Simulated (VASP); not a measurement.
# SF6 (Im-3m) in VASP: single point with LDA

Aim: the single point of SF6 with LDA.

Everything below comes from runs of VASP 6.6.1. Logs are shortened: lines on timing, memory, paths and dates and some standing lists are left out, and cuts for length are marked.

### 1 The structure

Symmetry: Im-3m, No. 229, cubic system. Conventional cell: a = 5.747 Å, b = 5.747 Å, c = 5.747 Å, α = 90.00°, β = 90.00°, γ = 90.00°. S (site symmetry m-3m) has 6 F at 1.58 Å as nearest neighbours. F (site symmetry 4mm) is surrounded by 1 S at 1.58 Å.

The cell comes from a database or a generator and needn't be the stable form of this composition.

### 2 Single point, LDA

Input file INCAR:

```
SYSTEM = SF6
PREC = Accurate ; ENCUT = 520
EDIFF = 1E-6 ; ISMEAR = 0
SIGMA = 0.01 ; LREAL = .FALSE.
LASPH = .TRUE. ; NELM = 100
ALGO = Normal ; ISIF = 2
LWAVE = .FALSE. ; LCHARG = .FALSE.
NBANDS = 33
```

Input file KPOINTS:

```
regular mesh
0
G
  4 4 4
  0 0 0
```

Input file POSCAR:

```
SF6
1.0
   -2.8735047400      2.8735047400      2.8735047400
    2.8735047400     -2.8735047400      2.8735047400
    2.8735047400      2.8735047400     -2.8735047400
S F
1 6
Direct
    0.0000000000      0.0000000000      0.0000000000
    0.7256272100      0.7256272100      0.0000000000
    0.2743727900      0.2743727900      0.0000000000
    0.0000000000      0.2743727900      0.2743727900
    0.0000000000      0.7256272100      0.7256272100
    0.7256272100      0.0000000000      0.7256272100
    0.2743727900      0.0000000000      0.2743727900
```

Potentials or basis: VASP PAW LDA potentials, release 64 (S, F).

Started as:

```console
$ cat potpaw_LDA.64/S/POTCAR potpaw_LDA.64/F/POTCAR > POTCAR
$ mpirun -np 1 vasp_std > vasp.out
```

OUTCAR:

```text
SYSTEM = SF6
   PREC = Accurate
   ENCUT = 520
   EDIFF = 1E-6
   ISMEAR = 0
   LREAL = .FALSE.
   LASPH = .TRUE.
   NELM = 100
   ISIF = 2

 ion  position               nearest neighbor table
   1  0.000  0.000  0.000-   2 1.58   3 1.58   4 1.58   5 1.58   6 1.58   7 1.58
   2  0.726  0.726  0.000-   1 1.58
   3  0.274  0.274  0.000-   1 1.58
   4  0.000  0.274  0.274-   1 1.58
   5  0.000  0.726  0.726-   1 1.58
   6  0.726  0.000  0.726-   1 1.58
   7  0.274  0.000  0.274-   1 1.58

  LATTYP: Found a body centered cubic cell.
 ALAT       =     5.7470094800

  Lattice vectors:

 A1 = (  -2.8735047400,   2.8735047400,   2.8735047400)
 A2 = (   2.8735047400,  -2.8735047400,   2.8735047400)
 A3 = (   2.8735047400,   2.8735047400,  -2.8735047400)

Analysis of symmetry for initial positions (statically):
=====================================================================
 Subroutine PRICEL returns:
 Original cell was already a primitive cell.

 Routine SETGRP: Setting up the symmetry group for a
 body centered cubic supercell.

 Subroutine GETGRP returns: Found 48 space group operations
 (whereof 48 operations were pure point group operations)
 out of a pool of 48 trial point group operations.

The static configuration has the point symmetry O_h .

Analysis of symmetry for dynamics (positions and initial velocities):
=====================================================================
 Subroutine PRICEL returns:
 Original cell was already a primitive cell.

 Routine SETGRP: Setting up the symmetry group for a
 body centered cubic supercell.

 Subroutine GETGRP returns: Found 48 space group operations
 (whereof 48 operations were pure point group operations)
 out of a pool of 48 trial point group operations.

The dynamic configuration has the point symmetry O_h .

 Subroutine INISYM returns: Found 48 space group operations
 (whereof 48 operations are pure point group operations),
 and found     1 'primitive' translations

----------------------------------------------------------------------------------------

                                     Primitive cell

  volume of cell :      94.9065

  direct lattice vectors                    reciprocal lattice vectors
    -2.873504740  2.873504740  2.873504740     0.000000000  0.174003541  0.174003541
     2.873504740 -2.873504740  2.873504740     0.174003541  0.000000000  0.174003541
     2.873504740  2.873504740 -2.873504740     0.174003541  0.174003541  0.000000000

  length of vectors
     4.977056205  4.977056205  4.977056205     0.246078168  0.246078168  0.246078168

  position of ions in fractional coordinates (direct lattice)
     0.000000000  0.000000000  0.000000000
     0.725627210  0.725627210  0.000000000
     0.274372790  0.274372790  0.000000000
     0.000000000  0.274372790  0.274372790
     0.000000000  0.725627210  0.725627210
     0.725627210  0.000000000  0.725627210
     0.274372790  0.000000000  0.274372790

  ion indices of the primitive-cell ions
   primitive index   ion index
                 1           1
                 2           2
                 3           3
                 4           4
                 5           5
                 6           6
                 7           7

----------------------------------------------------------------------------------------

 KPOINTS: regular mesh

Automatic generation of k-mesh.
 Grid dimensions read from file:
 generate k-points for:    4    4    4

 Generating k-lattice:

  Cartesian coordinates                     Fractional coordinates (reciprocal lattice)
     0.000000000  0.043500885  0.043500885     0.250000000  0.000000000  0.000000000
     0.043500885  0.000000000  0.043500885     0.000000000  0.250000000  0.000000000
     0.043500885  0.043500885  0.000000000     0.000000000  0.000000000  0.250000000

  Length of vectors
     0.061519542  0.061519542  0.061519542

  Shift w.r.t. Gamma in fractional coordinates (k-lattice)
     0.000000000  0.000000000  0.000000000

 Subroutine IBZKPT returns following result:
 ===========================================

 Found      8 irreducible k-points:

 Following reciprocal coordinates:
            Coordinates               Weight
  0.000000  0.000000  0.000000      1.000000
  0.250000  0.000000  0.000000     12.000000
  0.500000  0.000000  0.000000      6.000000
  0.250000  0.250000  0.000000     24.000000
  0.250000  0.250000  0.250000      2.000000
 -0.250000  0.250000  0.250000      6.000000
  0.500000  0.500000  0.250000     12.000000
  0.500000  0.500000  0.500000      1.000000
   k-points           NKPTS =      8   k-points in BZ     NKDIM =      8   number of bands    NBANDS=     33
   number of dos      NEDOS =    301   number of ions     NIONS =      7
   total plane-waves  NPLWV =  64000
   dimension x,y,z NGX =    40 NGY =   40 NGZ =   40
   dimension x,y,z NGXF=    80 NGYF=   80 NGZF=   80
   ions per type =               1   6
   NGX,Y,Z   is equivalent  to a cutoff of  13.36, 13.36, 13.36 a.u.
   NGXF,Y,Z  is equivalent  to a cutoff of  26.72, 26.72, 26.72 a.u.
 SYSTEM =  SF6
   PREC   = accura    normal or accurate (medium, high low for compatibility)
   ISTART =      0    job   : 0-new  1-cont  2-samecut
   ICHARG =      2    charge: 1-file 2-atom 10-const
   ISPIN  =      1    spin polarized calculation?
   LNONCOLLINEAR =      F non collinear calculations
   LSORBIT =      F    spin-orbit coupling
   LASPH  =      T    aspherical Exc in radial PAW
   ENCUT  =  520.0 eV  38.22 Ry    6.18 a.u.   9.25  9.25  9.25*2*pi/ulx,y,z
   NELM   =    100;   NELMIN=  2; NELMDL= -5     # of ELM steps
   EDIFF  = 0.1E-05   stopping-criterion for ELM
   LREAL  =      F    real-space projection
   EDIFFG = 0.1E-04   stopping-criterion for IOM
   NSW    =      0    number of steps for IOM
   IBRION =     -1    ionic relax: 0-MD 1-quasi-New 2-CG
   NFREE  =      0    steps in history (QN), initial steepest desc. (CG)
   ISIF   =      2    stress and relaxation
   ISYM   =      2    0-nonsym 1-usesym 2-fastsym
   POTIM  = 0.5000    time-step for ionic-motion
   TEBEG  =    0.0;   TEEND  =   0.0 temperature during run
   PSTRESS=    0.0 pullay stress
   NELECT =      48.0000    total number of electrons
   NUPDOWN=      -1.0000    fix difference up-down
   EMIN   =  10.00;   EMAX   =-10.00  energy-range for DOS
   EFERMI =   0.00;   METHOD = LEGACY
   ISMEAR =     0;   SIGMA  =   0.01  broadening in eV -4-tet -1-fermi 0-gaus
   EFERMI_NEDOS =   21; number of points for ismear=-14 and -15
   IALGO  =     38    algorithm
   IMIX   =      4    mixing-type and parameters
     AMIX     =   0.40;   BMIX     =  1.00
     AMIX_MAG =   1.60;   BMIX_MAG =  1.00
  volume/ion in A,a.u.               =      13.56        91.49
  Fermi-wavevector in a.u.,A,eV,Ry     =   1.304338  2.464841 23.147543  1.701296
  Thomas-Fermi vector in A             =   2.435280
   LORBIT       =      0    0 simple, 1 ext, 2 COOP (PROOUT), +10 PAW based schemes
   GGA     = CA    functional components
   LHFCALC =     F    Hartree Fock is set to
   AEXX    =    0.0000 exact exchange contribution
   IVDW    =     0    specifies the selected vdW correction
   LEPSILON=     F    determine dielectric tensor
   LRPA    =     F    only Hartree local field effects (RPA)
 non-spin polarized calculation
 Gauss-broadening in eV      SIGMA  =   0.01
  energy-cutoff  :      520.00
  volume of cell :       94.91
 maximum number of plane-waves:      2587
 NGX is ok and might be reduce to    40
   NGX = 19   NGY = 19   NGZ = 19

 number of electron      48.0000043 magnetization

 Free energy of the ion-electron system (eV)
  ---------------------------------------------------
  ext. energy  EPLUGINS =         0.00000000
  ---------------------------------------------------
  free energy    TOTEN  =       -31.23300610 eV

  energy without entropy =      -31.23300610  energy(sigma->0) =      -31.23300610

 E-fermi :  -3.8315     XC(G=0):  -9.0302

 val. band max:       -3.8949269460   @ k =   0.0000   0.0000   0.0000
 cond. band min:       2.1752000608   @ k =   0.0000   0.0000   0.0000
 fundamental gap:      6.0701270068
 Fermi energy:        -3.8315165562

 k-point     1 :       0.0000    0.0000    0.0000
  band No.  band energies     occupation
      1     -29.3020      2.00000
      2     -25.8749      2.00000
      3     -25.8749      2.00000
      4     -25.8749      2.00000
      5     -24.5495      2.00000
      6     -24.5495      2.00000
[... 25 lines left out ...]
     32      12.2721      0.00000
     33      12.2734      0.00000

 k-point     2 :       0.2500    0.0000    0.0000
  band No.  band energies     occupation
      1     -29.2801      2.00000
      2     -25.9276      2.00000
      3     -25.9068      2.00000
      4     -25.8776      2.00000
      5     -24.5414      2.00000
      6     -24.5040      2.00000
[... 25 lines left out ...]
     32      11.7181      0.00000
     33      12.3440      0.00000

 k-point     3 :       0.5000    0.0000    0.0000
  band No.  band energies     occupation
      1     -29.2580      2.00000
      2     -25.9801      2.00000
      3     -25.9368      2.00000
      4     -25.8804      2.00000
      5     -24.5337      2.00000
      6     -24.4603      2.00000
[... 25 lines left out ...]
     32      11.2289      0.00000
     33      12.5697      0.00000

 k-point     4 :       0.2500    0.2500    0.0000
  band No.  band energies     occupation
      1     -29.2580      2.00000
      2     -25.9638      2.00000
      3     -25.9209      2.00000
      4     -25.9144      2.00000
      5     -24.5139      2.00000
      6     -24.4780      2.00000
[... 25 lines left out ...]
     32      11.1704      0.00000
     33      12.5820      0.00000

 k-point     5 :       0.2500    0.2500    0.2500
  band No.  band energies     occupation
      1     -29.2467      2.00000
      2     -25.9582      2.00000
      3     -25.9582      2.00000
      4     -25.9582      2.00000
      5     -24.4596      2.00000
      6     -24.4596      2.00000
[... 25 lines left out ...]
     32       9.5066      0.00000
     33      13.6137      0.00000

 k-point     6 :      -0.2500    0.2500    0.2500
  band No.  band energies     occupation
      1     -29.2693      2.00000
      2     -25.9585      2.00000
      3     -25.8803      2.00000
      4     -25.8803      2.00000
      5     -24.5702      2.00000
      6     -24.4966      2.00000
[... 25 lines left out ...]
     32      10.7460      0.00000
     33      12.2210      0.00000

 k-point     7 :       0.5000    0.5000    0.2500
  band No.  band energies     occupation
      1     -29.2586      2.00000
      2     -25.9353      2.00000
      3     -25.9123      2.00000
      4     -25.8833      2.00000
      5     -24.5618      2.00000
      6     -24.5237      2.00000
[... 25 lines left out ...]
     32      10.9988      0.00000
     33      11.9420      0.00000

 k-point     8 :       0.5000    0.5000    0.5000
  band No.  band energies     occupation
      1     -29.2591      2.00000
      2     -25.8862      2.00000
      3     -25.8862      2.00000
      4     -25.8862      2.00000
      5     -24.5909      2.00000
      6     -24.5909      2.00000
[... 25 lines left out ...]
     32       9.8246      0.00000
     33       9.8246      0.00000

------------------------ aborting loop because EDIFF is reached ----------------------------------------

  FORCE on cell =-STRESS in cart. coord.  units (eV):
  Direction    XX          YY          ZZ          XY          YZ          ZX
  --------------------------------------------------------------------------------------
  -------------------------------------------------------------------------------------
  Total       -1.1165705     -1.1165705     -1.1165705      0.0000000      0.0000000     -0.0000000
  in kB      -18.8495493    -18.8495493    -18.8495493      0.0000000      0.0000000     -0.0000000
  external PRESSURE =     -18.8495493 kB  Pullay stress =       0.0000000 kB

 VOLUME and BASIS-vectors are now :
 -----------------------------------------------------------------------------
  energy-cutoff  :      520.00
  volume of cell :       94.91
      direct lattice vectors                 reciprocal lattice vectors
    -2.873504740  2.873504740  2.873504740     0.000000000  0.174003541  0.174003541
     2.873504740 -2.873504740  2.873504740     0.174003541  0.000000000  0.174003541
     2.873504740  2.873504740 -2.873504740     0.174003541  0.174003541  0.000000000

 POSITION                                       TOTAL-FORCE (eV/Angst)
 -----------------------------------------------------------------------------------
      0.00000      0.00000      0.00000        -0.000000     -0.000000      0.000000
      0.00000      0.00000      4.17019        -0.000000     -0.000000      0.174330
      0.00000      0.00000      1.57682        -0.000000     -0.000000     -0.174330
      1.57682      0.00000      0.00000        -0.174330      0.000000      0.000000
      4.17019      0.00000      0.00000         0.174330      0.000000      0.000000
      0.00000      4.17019      0.00000         0.000000      0.174330      0.000000
      0.00000      1.57682      0.00000         0.000000     -0.174330      0.000000
 -----------------------------------------------------------------------------------
    total drift:                                0.000000      0.000000     -0.000000

  FREE ENERGIE OF THE ION-ELECTRON SYSTEM (eV)
  ---------------------------------------------------
  free  energy   TOTEN  =       -31.2330060955 eV

  energy  without entropy=      -31.2330060955  energy(sigma->0) =      -31.23300610
```

It took 21 s on 1 thread of Intel Xeon Platinum 8488C (Sapphire Rapids), shared host; peak memory 0.18 GiB.

Results:

```yaml
Free_energy: -31.2330 eV
Pressure: -1.9 GPa
Largest_force: 0.174 eV/Å
Band_gap_on_the_k_mesh: 6.07 eV, direct
```

Forces in eV/Å, atoms in the order of the input:
```
S    0.000  0.000  0.000
F    0.000  0.000  0.174
F    0.000  0.000 -0.174
F   -0.174  0.000  0.000
F    0.174  0.000  0.000
F    0.000  0.174  0.000
F    0.000 -0.174  0.000
```

Levels at points of the mesh, in eV from the valence-band top:
```
           k point  band 20  band 21  band 22  band 23  band 24  band 25  band 26  band 27  band 28  band 29
(0.00, 0.00, 0.00)    -1.15    -1.15     0.00     0.00     0.00     6.07    10.29    11.89    11.89    11.89
(0.50, 0.00, 0.00)    -1.14    -1.12    -0.20    -0.12    -0.10     7.08    10.83    11.08    11.95    12.20
(0.50, 0.50, 0.50)    -1.10    -1.10    -0.06    -0.06    -0.06     6.62    11.76    11.76    11.76    13.66
```

A k mesh can miss the band edges. Expect the measured gap to be larger: semilocal functionals such as LDA lack the derivative discontinuity.
